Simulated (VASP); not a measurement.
# CsLiBr2 (P4/nmm) in VASP: single point with PBEsol

Aim: the single point of CsLiBr2 with PBEsol.

All numbers are computed with VASP 6.6.1; they aren't measurements. Logs are shortened: lines on timing, memory, paths and dates and some standing lists are left out, and cuts for length are marked.

## 1. The cell of the first run

The structure is tetragonal, space group P4/nmm (No. 129). Conventional cell: a = 5.108 Å, b = 5.108 Å, c = 9.812 Å, α = 90.00°, β = 90.00°, γ = 90.00°. Within 4.7 Å of Cs (site symmetry 4mm) lie 9 Br at 3.57 to 3.89 Å and 5 Li at 3.76 to 4.19 Å. Within 3.3 Å of Li (site symmetry 4mm) lie 5 Br at 2.48 to 2.68 Å. Within 3.3 Å of Br (site symmetry 4mm) lie 1 Li at 2.48 Å. Br (site symmetry -4m2) has 4 Li at 2.68 Å and 4 Br at 3.61 Å within 3.7 Å.

## 2. Single point, PBEsol

The input, INCAR:

```
SYSTEM = CsLiBr2
  PREC = Accurate
  ENCUT = 520
  EDIFF = 1E-6
  ISMEAR = -1
  SIGMA = 0.01
  LREAL = Auto
  LASPH = .TRUE.
  NELM = 100
  ALGO = Normal
  ISIF = 2
  LWAVE = .FALSE.
  LCHARG = .TRUE.
  GGA = PS
  LELF = .TRUE.
  LVHAR = .TRUE.
  NBANDS = 96
  ISYM = 0
```

The input, KPOINTS:

```
Automatic mesh
0
Gamma
  2 2 2
  0.5 0.5 0.5
```

The input, POSCAR:

```
CsLiBr2
1.0
   10.2154241267      5.1077120617      0.0000000000
   -5.1077120583      5.1077120617      0.0000000000
    0.0000000000      0.0000000000      9.8118356900
Cs Li Br
6 6 12
Direct
    0.1666666667      0.3333333333      0.2995220400
    0.5000000000      0.0000000000      0.2995220400
    0.8333333333      0.6666666667      0.2995220400
    0.1666666667      0.8333333333      0.7004779600
    0.5000000000      0.5000000000      0.7004779600
    0.8333333333      0.1666666667      0.7004779600
    0.1666666667      0.8333333333      0.0838847300
    0.5000000000      0.5000000000      0.0838847300
    0.8333333333      0.1666666667      0.0838847300
    0.1666666667      0.3333333333      0.9161152700
    0.5000000000      0.0000000000      0.9161152700
    0.8333333333      0.6666666667      0.9161152700
    0.1666666667      0.3333333333      0.6638125400
    0.5000000000      0.0000000000      0.6638125400
    0.8333333333      0.6666666667      0.6638125400
    0.1666666667      0.8333333333      0.3361874600
    0.5000000000      0.5000000000      0.3361874600
    0.8333333333      0.1666666667      0.3361874600
    0.0000000000      0.0000000000      0.0000000000
    0.3333333333      0.6666666667      0.0000000000
    0.6666666667      0.3333333333      0.0000000000
    0.0000000000      0.5000000000      0.0000000000
    0.3333333333      0.1666666667      0.0000000000
    0.6666666667      0.8333333333      0.0000000000
```

Potentials or basis: VASP PAW PBE potentials, release 64 (Cs_sv, Li_sv, Br).

The run is started by

```console
$ cat potpaw_PBE.64/Cs_sv/POTCAR potpaw_PBE.64/Li_sv/POTCAR potpaw_PBE.64/Br/POTCAR > POTCAR
$ mpirun -np 1 vasp_std > vasp.out
```

OUTCAR:

```text
SYSTEM = CsLiBr2
   PREC = Accurate
   ENCUT = 520
   EDIFF = 1E-6
   ISMEAR = -1
   LREAL = Auto
   LASPH = .TRUE.
   NELM = 100
   ISIF = 2
   GGA = PS
   ISYM = 0

 ion  position               nearest neighbor table
   1  0.167  0.333  0.300-
   2  0.500  0.000  0.300-
   3  0.833  0.667  0.300-
   4  0.167  0.833  0.700-
   5  0.500  0.500  0.700-
   6  0.833  0.167  0.700-
   7  0.167  0.833  0.084-  16 2.48  20 2.68  22 2.68  23 2.68  19 2.68
   8  0.500  0.500  0.084-  17 2.48  23 2.68  24 2.68  20 2.68  21 2.68
   9  0.833  0.167  0.084-  18 2.48  21 2.68  22 2.68  24 2.68  19 2.68
  10  0.167  0.333  0.916-  13 2.48  23 2.68  20 2.68  19 2.68  22 2.68
  11  0.500  0.000  0.916-  14 2.48  20 2.68  21 2.68  23 2.68  24 2.68
  12  0.833  0.667  0.916-  15 2.48  24 2.68  21 2.68  19 2.68  22 2.68
  13  0.167  0.333  0.664-  10 2.48
  14  0.500  0.000  0.664-  11 2.48
  15  0.833  0.667  0.664-  12 2.48
  16  0.167  0.833  0.336-   7 2.48
  17  0.500  0.500  0.336-   8 2.48
  18  0.833  0.167  0.336-   9 2.48
  19  0.000  0.000  0.000-  10 2.68  12 2.68   7 2.68   9 2.68
  20  0.333  0.667  0.000-   7 2.68  10 2.68  11 2.68   8 2.68
  21  0.667  0.333  0.000-   9 2.68  11 2.68  12 2.68   8 2.68
  22  0.000  0.500  0.000-   7 2.68   9 2.68  10 2.68  12 2.68
  23  0.333  0.167  0.000-  10 2.68   8 2.68   7 2.68  11 2.68
  24  0.667  0.833  0.000-  12 2.68   9 2.68   8 2.68  11 2.68

IMPORTANT INFORMATION: All symmetrisations will be switched off!
NOSYMM: (Re-)initialisation of all symmetry stuff for point group C_1.

----------------------------------------------------------------------------------------

                                     Primitive cell

  volume of cell :     767.9348

  direct lattice vectors                    reciprocal lattice vectors
    10.215424127  5.107712062  0.000000000     0.065260792  0.065260792  0.000000000
    -5.107712058  5.107712062  0.000000000    -0.065260792  0.130521584  0.000000000
     0.000000000  0.000000000  9.811835690     0.000000000  0.000000000  0.101917728

  length of vectors
    11.421191382  7.223395668  9.811835690     0.092292697  0.145927567  0.101917728

  position of ions in fractional coordinates (direct lattice)
     0.166666667  0.333333333  0.299522040
     0.500000000  0.000000000  0.299522040
     0.833333333  0.666666667  0.299522040
     0.166666667  0.833333333  0.700477960
     0.500000000  0.500000000  0.700477960
     0.833333333  0.166666667  0.700477960
[... 16 lines left out ...]
     0.333333333  0.166666667  0.000000000
     0.666666667  0.833333333  0.000000000

  ion indices of the primitive-cell ions
[... 85 lines left out ...]
   NFREE  =      0    steps in history (QN), initial steepest desc. (CG)
   ISIF   =      2    stress and relaxation
   ISYM   =      0    0-nonsym 1-usesym 2-fastsym
   POTIM  = 0.5000    time-step for ionic-motion
   TEBEG  =    0.0;   TEEND  =   0.0 temperature during run
   PSTRESS=    0.0 pullay stress
   NELECT =     156.0000    total number of electrons
   NUPDOWN=      -1.0000    fix difference up-down
   EMIN   =  10.00;   EMAX   =-10.00  energy-range for DOS
   EFERMI =   0.00;   METHOD = LEGACY
   ISMEAR =    -1;   SIGMA  =   0.01  broadening in eV -4-tet -1-fermi 0-gaus
   EFERMI_NEDOS =   21; number of points for ismear=-14 and -15
   IALGO  =     38    algorithm
   IMIX   =      4    mixing-type and parameters
     AMIX     =   0.40;   BMIX     =  1.00
     AMIX_MAG =   1.60;   BMIX_MAG =  1.00
  volume/ion in A,a.u.               =      32.00       215.93
  Fermi-wavevector in a.u.,A,eV,Ry     =   0.962369  1.818614 12.601089  0.926154
  Thomas-Fermi vector in A             =   2.091822
   LORBIT       =      0    0 simple, 1 ext, 2 COOP (PROOUT), +10 PAW based schemes
   GGA     = PS    functional components
   LHFCALC =     F    Hartree Fock is set to
   AEXX    =    0.0000 exact exchange contribution
   IVDW    =     0    specifies the selected vdW correction
   LEPSILON=     F    determine dielectric tensor
   LRPA    =     F    only Hartree local field effects (RPA)
 non-spin polarized calculation
  energy-cutoff  :      520.00
  volume of cell :      767.93
 maximum number of plane-waves:     20680
 NGX is ok and might be reduce to    90
   NGX = 43   NGY = 27   NGZ = 37

 number of electron     156.0000018 magnetization

 Free energy of the ion-electron system (eV)
  ---------------------------------------------------
  ext. energy  EPLUGINS =         0.00000000
  ---------------------------------------------------
  free energy    TOTEN  =       -80.05998890 eV

  energy without entropy =      -80.05998890  energy(sigma->0) =      -80.05998890

 E-fermi :  -0.1078     XC(G=0):  -8.0128

 val. band max:       -0.4949621707   @ k =   0.2500   0.2500   0.2500
 cond. band min:       4.5498118569   @ k =   0.0000   0.2500  -0.2500
 fundamental gap:      5.0447740276
 Fermi energy:        -0.1077974856

 k-point     1 :       0.2500    0.2500    0.2500
  band No.  band energies     occupation
      1     -44.0718      2.00000
      2     -44.0717      2.00000
      3     -44.0715      2.00000
      4     -44.0714      2.00000
      5     -44.0713      2.00000
      6     -44.0712      2.00000
[... 733 lines left out ...]
     89       5.8252      0.00000
     90       5.8253      0.00000
 [bands above 90 left out]

------------------------ aborting loop because EDIFF is reached ----------------------------------------

  FORCE on cell =-STRESS in cart. coord.  units (eV):
  Direction    XX          YY          ZZ          XY          YZ          ZX
  --------------------------------------------------------------------------------------
  -------------------------------------------------------------------------------------
  Total       -0.4210472     -0.3485499      0.0986740      0.4301833     -0.0000065     -0.0000027
  in kB       -0.8784501     -0.7271956      0.2058681      0.8975110     -0.0000135     -0.0000057
  external PRESSURE =      -0.4665925 kB  Pullay stress =       0.0000000 kB

 VOLUME and BASIS-vectors are now :
 -----------------------------------------------------------------------------
  energy-cutoff  :      520.00
  volume of cell :      767.93
      direct lattice vectors                 reciprocal lattice vectors
    10.215424127  5.107712062  0.000000000     0.065260792  0.065260792  0.000000000
    -5.107712058  5.107712062  0.000000000    -0.065260792  0.130521584  0.000000000
     0.000000000  0.000000000  9.811835690     0.000000000  0.000000000  0.101917728

 POSITION                                       TOTAL-FORCE (eV/Angst)
 -----------------------------------------------------------------------------------
      0.00000      2.55386      2.93886        -0.000002      0.000003      0.008443
      5.10771      2.55386      2.93886         0.000001     -0.000001      0.008443
      5.10771      7.66157      2.93886         0.000003     -0.000003      0.008446
     -2.55386      5.10771      6.87297        -0.000002      0.000003     -0.008452
      2.55386      5.10771      6.87297         0.000004     -0.000004     -0.008453
      7.66157      5.10771      6.87297        -0.000001      0.000002     -0.008455
[... 16 lines left out ...]
      2.55386      2.55386      0.00000        -0.000003     -0.000007     -0.000143
      2.55386      7.66157      0.00000        -0.000004      0.000001     -0.000139
 -----------------------------------------------------------------------------------
    total drift:                                0.000002     -0.000002      0.000122

  FREE ENERGIE OF THE ION-ELECTRON SYSTEM (eV)
  ---------------------------------------------------
  free  energy   TOTEN  =       -80.0599888998 eV

  energy  without entropy=      -80.0599888998  energy(sigma->0) =      -80.05998890
```

It took 17 min on 1 thread of Intel Xeon Platinum 8375C at 2.90GHz (Ice Lake), shared host; peak memory 0.96 GiB.

Results:

```
Free energy            : -80.0600 eV
Largest force          : 0.008 eV/Å
Band gap on the k mesh : 5.04 eV
```

Forces in eV/Å, atoms in the order of the input:
```
Cs   0.000  0.000  0.008
Cs   0.000  0.000  0.008
Cs   0.000  0.000  0.008
Cs   0.000  0.000 -0.008
Cs   0.000  0.000 -0.008
Cs   0.000  0.000 -0.008
Li   0.000  0.000 -0.002
Li   0.000  0.000 -0.002
Li   0.000  0.000 -0.002
Li   0.000  0.000  0.002
Li   0.000  0.000  0.002
Li   0.000  0.000  0.002
Br   0.000  0.000  0.007
Br   0.000  0.000  0.007
Br   0.000  0.000  0.007
Br   0.000  0.000 -0.007
Br   0.000  0.000 -0.007
Br   0.000  0.000 -0.007
Br   0.000  0.000  0.000
Br   0.000  0.000  0.000
Br   0.000  0.000  0.000
Br   0.000  0.000  0.000
Br   0.000  0.000  0.000
Br   0.000  0.000  0.000
```

Levels at points of the mesh, in eV from the valence-band top:
| k point | band 76 | band 77 | band 78 | band 79 | band 80 | band 81 |
| --- | --- | --- | --- | --- | --- | --- |
| (0.25, 0.25, 0.25) | -0.42 | -0.34 | 0.00 | 5.38 | 5.61 | 5.68 |

Caveat: the cutoff is under 1.25 times the usual one of these potentials, so pressure, stress and relaxed cells hold a basis-set (Pulay) error; the PAW data sets were made with another functional, which shifts forces and pressure a little; spin-orbit coupling is left out, which moves the levels of the heavy elements; a shifted mesh leaves out Γ, where band edges can lie. A k mesh can miss the band edges.
